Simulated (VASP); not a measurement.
## MnS (Alabandite): cell size against the level of theory

How close do the usual functionals, with and without dispersion, come to the cell of MnS (Alabandite)? The levels: PBE, LDA, r2SCAN and PBE + D3(BJ). LASPH is on for some levels and off for others; the table marks which. The start is a cell from a database of measured crystal structures.

Method: PBE, spin-polarised from a ferromagnetic start (one magnetic atom a cell); plane waves and PAW (Mn_pv, S), in the first sound run; inputs show where later runs differ, in VASP 6.6.1.

Experimental background.

For MnS, rock salt (ground crystallites grown by iodine chemical vapor transport), “Selective orbital imaging of excited states with x-ray spectroscopy: the example of alpha-MnS” (2021, arxiv:2101.01947) gives, by powder X-ray diffraction: lattice constant a (cubic lattice constant) 5.224 Å [Measured on a few ground crystallites selected from the growth batch; measurement …].

## 1. Starting point

Before any relaxation, the start is as follows. The structure is cubic, space group Fm-3m (No. 225). Conventional cell: a = 5.224 Å, b = 5.224 Å, c = 5.224 Å, α = 90.00°, β = 90.00°, γ = 90.00°. Mn has 6 S at 2.61 Å nearest. Nearest to S lie 6 Mn at 2.61 Å. Farther neighbours and most contacts between anions are not listed.

## 2. Relaxation with PBE

Properties are meant for the cell that this level of theory prefers, so cell and atoms are relaxed first (ISIF = 3) until forces and stress are small; EDIFFG sets the threshold. PBE, the usual starting point, adds the gradient of the density.

Input file INCAR:

```
SYSTEM = MnS
PREC = Accurate
ENCUT = 520
EDIFF = 1E-06
NELM = 100
ISMEAR = -1
SIGMA = 0.05
LREAL = .FALSE.
ALGO = Normal
GGA = PE
NBANDS = 19
ISPIN = 2
MAGMOM = 4 0
LMAXMIX = 4
LORBIT = 11
LWAVE = .FALSE.
LCHARG = .FALSE.
KPAR = 2
IBRION = 2
NSW = 60
ISIF = 3
EDIFFG = -0.01
```

Input file POSCAR:

```
MnS
1.0
    0.0000000000      2.6122500000      2.6122500000
    2.6122500000      0.0000000000      2.6122500000
    2.6122500000      2.6122500000      0.0000000000
Mn S
1 1
Direct
    0.0000000000      0.0000000000      0.0000000000
    0.5000000000      0.5000000000      0.5000000000
```

Input file KPOINTS:

```
Automatic mesh
0
Gamma
6 6 6
0 0 0
```

Potentials, in the order of the species: Mn_pv and S (PBE family, release 64).

Started as:

```sh
> mpirun -np 2 vasp_std
```

The program printed:

```text
[banner, memory and clock lines left out]
running    2 mpi-ranks, on    1 nodes
 distrk:  each k-point on    1 cores,    2 groups
 distr:  one band on    1 cores,    1 groups

 POSCAR found type information on POSCAR MnS
 POSCAR found :  2 types and       2 ions
 LDA part: xc-table for (Slater+PW92), standard interpolation
 POSCAR, INCAR and KPOINTS ok, starting setup
 FFT: planning ... GRIDC
 FFT: planning ... GRID_SOFT
 FFT: planning ... GRID
 WAVECAR not read
 entering main loop
       N       E                     dE             d eps       ncg     rms          rms(c)
DAV:   1     0.150160321957E+03    0.15016E+03   -0.10297E+04  1216   0.105E+03
DAV:   2    -0.748352550706E+01   -0.15764E+03   -0.14898E+03  1290   0.289E+02
DAV:   3    -0.150957059392E+02   -0.76122E+01   -0.75132E+01  1426   0.691E+01
DAV:   4    -0.151975928168E+02   -0.10189E+00   -0.10179E+00  1356   0.815E+00
DAV:   5    -0.151991761461E+02   -0.15833E-02   -0.15833E-02  1376   0.108E+00    0.115E+01
DAV:   6    -0.141251455851E+02    0.10740E+01   -0.61426E+00  1348   0.283E+01    0.106E+01
DAV:   7    -0.140748353079E+02    0.50310E-01   -0.72444E-01  1291   0.112E+01    0.598E+00
DAV:   8    -0.140761969523E+02   -0.13616E-02   -0.32431E-02  1317   0.148E+00    0.315E+00
DAV:   9    -0.140714502787E+02    0.47467E-02   -0.11726E-02  1295   0.111E+00    0.291E-01
DAV:  10    -0.140719042206E+02   -0.45394E-03   -0.21536E-03  1285   0.359E-01    0.139E-01
DAV:  11    -0.140719366971E+02   -0.32476E-04   -0.29067E-04  1333   0.109E-01    0.117E-01
DAV:  12    -0.140719687929E+02   -0.32096E-04   -0.37137E-05  1329   0.591E-02    0.847E-02
DAV:  13    -0.140719850854E+02   -0.16293E-04   -0.76988E-06  1276   0.236E-02    0.448E-02
DAV:  14    -0.140719912567E+02   -0.61713E-05   -0.59716E-06  1264   0.189E-02    0.668E-03
DAV:  15    -0.140719916557E+02   -0.39901E-06   -0.26571E-07   746   0.482E-03
   1 F= -.14071992E+02 E0= -.14069126E+02  d E =-.140720E+02  mag=     4.6750
 curvature:   0.00 expect dE= 0.000E+00 dE for cont linesearch  0.000E+00
 trial: gam= 0.00000 g(F)=  0.180E-60 g(S)=  0.592E-01 ort = 0.000E+00 (trialstep = 0.100E+01)
 search vector abs. value=  0.592E-01
 bond charge predicted
       N       E                     dE             d eps       ncg     rms          rms(c)
DAV:   1    -0.153055897655E+02   -0.12336E+01   -0.15726E+01  1297   0.492E+01    0.111E+01
DAV:   2    -0.141772341630E+02    0.11284E+01   -0.40728E+00  1285   0.263E+01    0.898E+00
DAV:   3    -0.141229784570E+02    0.54256E-01   -0.24610E-01  1332   0.710E+00    0.244E+00
DAV:   4    -0.141096288064E+02    0.13350E-01   -0.85682E-02  1288   0.153E+00    0.147E+00
DAV:   5    -0.141056757425E+02    0.39531E-02   -0.55220E-03  1353   0.925E-01    0.923E-01
DAV:   6    -0.141040547010E+02    0.16210E-02   -0.30181E-03  1278   0.442E-01    0.239E-01
DAV:   7    -0.141039663613E+02    0.88340E-04   -0.35905E-04  1364   0.156E-01    0.801E-02
DAV:   8    -0.141039630442E+02    0.33171E-05   -0.66277E-05  1296   0.550E-02    0.377E-02
DAV:   9    -0.141039589851E+02    0.40591E-05   -0.31827E-06  1261   0.185E-02    0.117E-02
DAV:  10    -0.141039587692E+02    0.21591E-06   -0.10180E-06   901   0.123E-02
   2 F= -.14103959E+02 E0= -.14099771E+02  d E =-.319671E-01  mag=     4.5154
 trial-energy change:   -0.031967  1 .order   -0.032799   -0.059239   -0.006358
 step:   1.1346(harm=  1.1202)  dis= 0.00000  next Energy=   -14.104385 (dE=-0.324E-01)
 bond charge predicted
       N       E                     dE             d eps       ncg     rms          rms(c)
DAV:   1    -0.141265116526E+02   -0.22553E-01   -0.29636E-01  1294   0.694E+00    0.150E+00
DAV:   2    -0.141067723231E+02    0.19739E-01   -0.70774E-02  1297   0.387E+00    0.131E+00
DAV:   3    -0.141048287809E+02    0.19435E-02   -0.36871E-03  1351   0.898E-01    0.316E-01
DAV:   4    -0.141044651266E+02    0.36365E-03   -0.15266E-03  1300   0.203E-01    0.190E-01
DAV:   5    -0.141043894764E+02    0.75650E-04   -0.18910E-04  1345   0.159E-01    0.119E-01
DAV:   6    -0.141043683989E+02    0.21078E-04   -0.38200E-05  1264   0.508E-02    0.441E-02
DAV:   7    -0.141043696829E+02   -0.12841E-05   -0.73049E-06  1340   0.247E-02    0.133E-02
DAV:   8    -0.141043688871E+02    0.79581E-06   -0.18471E-06  1179   0.857E-03
   3 F= -.14104369E+02 E0= -.14100541E+02  d E =-.323772E-01  mag=     4.4885
 curvature:  -0.55 expect dE=-0.128E-06 dE for cont linesearch -0.128E-06
 trial: gam= 0.00000 g(F)=  0.661E-60 g(S)=  0.232E-06 ort =-0.117E-03 (trialstep = 0.103E+01)
 search vector abs. value=  0.232E-06
 reached required accuracy - stopping structural energy minimisation
```

Elapsed: 44 s, on 2 MPI ranks of AMD EPYC 7R43, shared host; peak memory 0.27 GiB.

The logs omit lines about the potential files and the build; timing stands in the text.

Parts of OUTCAR (step 2):

```text
ion  position               nearest neighbor table
   1  0.000  0.000  0.000-   2 2.61   2 2.61   2 2.61   2 2.61   2 2.61   2 2.61
   2  0.500  0.500  0.500-   1 2.61   1 2.61   1 2.61   1 2.61   1 2.61   1 2.61

  LATTYP: Found a face centered cubic cell.
 ALAT       =     5.2245000000

 Subroutine GETGRP returns: Found 48 space group operations
 (whereof 48 operations were pure point group operations)

The static configuration has the point symmetry O_h .

 Found     16 irreducible k-points:

   k-points           NKPTS =     16   k-points in BZ     NKDIM =     16   number of bands    NBANDS=     19

   dimension x,y,z NGX =    28 NGY =   28 NGZ =   28
   dimension x,y,z NGXF=    56 NGYF=   56 NGZF=   56

   ENCUT  =  520.0 eV  38.22 Ry    6.18 a.u.   6.87  6.87  6.87*2*pi/ulx,y,z

   NELECT =      19.0000    total number of electrons

 k-points in reciprocal lattice and weights: Automatic mesh
   0.00000000  0.00000000  0.00000000       0.005
   0.16666667  0.00000000  0.00000000       0.037
   0.33333333  0.00000000  0.00000000       0.037
   0.50000000  0.00000000  0.00000000       0.019
   0.16666667  0.16666667  0.00000000       0.028
   0.33333333  0.16666667  0.00000000       0.111
   0.50000000  0.16666667  0.00000000       0.111
  -0.33333333  0.16666667  0.00000000       0.111
  -0.16666667  0.16666667  0.00000000       0.056
[...]
-0.33333333  0.33333333  0.16666667       0.111
  -0.33333333  0.50000000  0.16666667       0.056

 average (electrostatic) potential at core
       1 -67.7864       2 -84.8130

 E-fermi :   7.4349

 spin component 1
 k-point     1 :       0.0000    0.0000    0.0000
  band No.  band energies     occupation
    ...
      8       4.1238      1.00000
      9       4.1238      1.00000
     10       5.4242      1.00000
     11       5.4242      1.00000
     12       5.4242      1.00000
     13       9.6224      0.00000
     14      16.1411      0.00000
     15      16.1411      0.00000
     16      16.1411      0.00000
     17      18.1071      0.00000
    ...

 k-point     2 :       0.1667    0.0000    0.0000
  band No.  band energies     occupation
    ...
      8       4.1811      1.00000
      9       4.1812      1.00000
     10       4.8689      1.00000
     11       6.3277      1.00000
     12       6.3277      1.00000
     13      10.9590      0.00000
     14      14.6549      0.00000
     15      15.7177      0.00000
     16      15.7177      0.00000
     17      17.6484      0.00000
    ...

 k-point     3 :       0.3333    0.0000    0.0000
  band No.  band energies     occupation
    ...
      6       2.5871      1.00000
      7       2.5871      1.00000
      8       4.4792      1.00000
      9       4.4792      1.00000
     10       4.9178      1.00000
     11       7.4916      0.24342
     12       7.4916      0.24341
     13      10.8959      0.00000
     14      13.7786      0.00000
     15      13.7786      0.00000
    ...

 k-point     4 :       0.5000    0.0000    0.0000
  band No.  band energies     occupation
    ...
      6       2.3050      1.00000
      7       2.3050      1.00000
      8       4.6402      1.00000
      9       4.6402      1.00000
     10       5.0468      1.00000
     11       8.0419      0.00001
     12       8.0419      0.00001
     13      10.2623      0.00000
     14      12.8405      0.00000
     15      12.8405      0.00000
    ...

 k-point     5 :       0.1667    0.1667    0.0000
  band No.  band energies     occupation
    ...
      8       3.8694      1.00000
      9       4.1958      1.00000
     10       5.5550      1.00000
     11       5.5550      1.00000
     12       5.8746      1.00000
     13      11.7092      0.00000
     14      14.5185      0.00000
     15      14.5737      0.00000
     16      16.1067      0.00000
     17      16.1067      0.00000
    ...

 k-point     6 :       0.3333    0.1667    0.0000
  band No.  band energies     occupation
    ...
      8       4.1386      1.00000
      9       4.5019      1.00000
     10       5.0397      1.00000
     11       6.0835      1.00000
     12       6.8896      0.99998
     13      11.8412      0.00000
     14      13.0105      0.00000
     15      14.4832      0.00000
     16      15.6032      0.00000
     17      17.6513      0.00000
    ...

  Total        0.0017897      0.0017897      0.0017897      0.0000000      0.0000000      0.0000000
  in kB        0.0867135      0.0867135      0.0867135      0.0000000      0.0000000      0.0000000
  external PRESSURE =       0.0867135 kB  Pullay stress =       0.0000000 kB

  energy-cutoff  :      520.00
  volume of cell :       33.07
      direct lattice vectors                 reciprocal lattice vectors
    -0.000000000  2.547562554  2.547562554    -0.196266034  0.196266034  0.196266034
     2.547562554  0.000000000  2.547562554     0.196266034 -0.196266034  0.196266034
     2.547562554  2.547562554  0.000000000     0.196266034  0.196266034 -0.196266034

 POSITION                                       TOTAL-FORCE (eV/Angst)
 -----------------------------------------------------------------------------------
      0.00000      0.00000      0.00000         0.000000      0.000000     -0.000000
      2.54756      2.54756      2.54756        -0.000000     -0.000000      0.000000
 -----------------------------------------------------------------------------------
    total drift:                                0.000000      0.000000      0.000000

  FREE ENERGIE OF THE ION-ELECTRON SYSTEM (eV)
  ---------------------------------------------------
  free  energy   TOTEN  =       -14.1043688871 eV

  energy  without entropy=      -14.0967138801  energy(sigma->0) =      -14.10054138

 reached required accuracy - stopping structural energy minimisation

 total charge
# of ion       s       p       d       tot
------------------------------------------
    1        0.226   6.183   4.966  11.375
    2        1.330   2.406   0.000   3.735
--------------------------------------------------
tot          1.556   8.589   4.966  15.110

 magnetization (x)
# of ion       s       p       d       tot
------------------------------------------
    1        0.052   0.042   4.008   4.102
    2        0.027   0.051   0.000   0.078
--------------------------------------------------
tot          0.079   0.093   4.008   4.180

[... 6 further parts left out ...]
```

CONTCAR:

```
MnS
   1.00000000000000
    -0.0000000000000000    2.5475625539523015    2.5475625539523015
     2.5475625539523015    0.0000000000000000    2.5475625539523015
     2.5475625539523015    2.5475625539523015    0.0000000000000000
  Mn              S
     1     1
Direct
     0.0000000000000000    0.0000000000000000    0.0000000000000000
     0.5000000000000000    0.5000000000000000    0.5000000000000000
```

The cell holds one magnetic atom, so no antiferromagnetic order fits into it. Experiment finds antiferromagnetic order in this phase (below 150 K, arxiv:1108.4537), so this ferromagnetic run describes another state. The k-mesh is coarse for a metal. LASPH is off, so gradient terms of the non-spherical density inside the spheres are left out; for open d or f shells this can shift gaps and moments. The run keeps the 48 symmetry operations of its start, so it cannot find a distortion of lower symmetry.

Step by step:

| step | energy less that of the first step (eV) | largest force (eV/Å) | pressure (GPa) | volume (Å³) |
| --- | --- | --- | --- | --- |
| 1 | 0.0000 | 0.0000 | -4.07 | 35.65 |
| 2 | -0.0320 | 0.0000 | -0.47 | 33.37 |
| 3 | -0.0324 | 0.0000 | 0.01 | 33.07 |

| conventional cell, symmetrised | before | after | change |
| --- | --- | --- | --- |
| a (Å) | 5.224 | 5.095 | -2.5 % |
| b (Å) | 5.224 | 5.095 | -2.5 % |
| c (Å) | 5.224 | 5.095 | -2.5 % |
| volume (Å³/atom) | 17.83 | 16.53 | -7.2 % |

The relaxed structure:

```xyz
2
Lattice="0.0000 2.5476 2.5476 2.5476 0.0000 2.5476 2.5476 2.5476 0.0000" Properties=species:S:1:pos:R:3 pbc="T T T"
Mn    0.0000    0.0000    0.0000
S     2.5476    2.5476    2.5476
```

This step gave:

```
electrons                                         : 19
bands                                             : 19
irreducible k-points                              : 16
symmetry operations                               : 48
free energy (TOTEN)                               : -14.10 eV
energy at zero smearing                           : -14.10 eV
Fermi energy                                      : 7.435 eV
pressure                                          : 0.008671 GPa
moment of the cell, from the last line of the log : 4.489 μB
metallic                                          : yes
SCF cycles over all ionic steps                   : 33
```

Spin moment in the PAW sphere by atom:

| atom | spin moment in the PAW sphere (μB) |
| --- | --- |
| Mn1 | 4.10 |
| S2 | 0.08 |

It ends with forces that vanish by symmetry and a pressure of 0.01 GPa. The volume lies -7.2 % from that of the database's start, which holds the thermal and zero-point expansion of its experiment. The conventional cell has a = 5.095 Å. Against its usual tendency, PBE gives a cell smaller than the listed one. The largest moment is 4.10 μB.

(Continued in part 2 of 3.)

[Lines on the potential files, build, host, timing and source positions are cut from VASP's logs without a mark.]

[Logs are printed without paths, hosts, clocks, repeated set-up lines and the standing remarks that a program may print on its own settings, such as how far it seeks lower states.]

[Hosts, paths, dates, database ids (printed as entryN), source tags and the programs' standing remarks are cut or masked in the printed files.]

[A measured line is paired with the nearest computed mode of its activity, which favours agreement.]

[In band tables of VASP the shares of atoms and orbitals are scaled to a sum of 1 inside the atoms' spheres.]
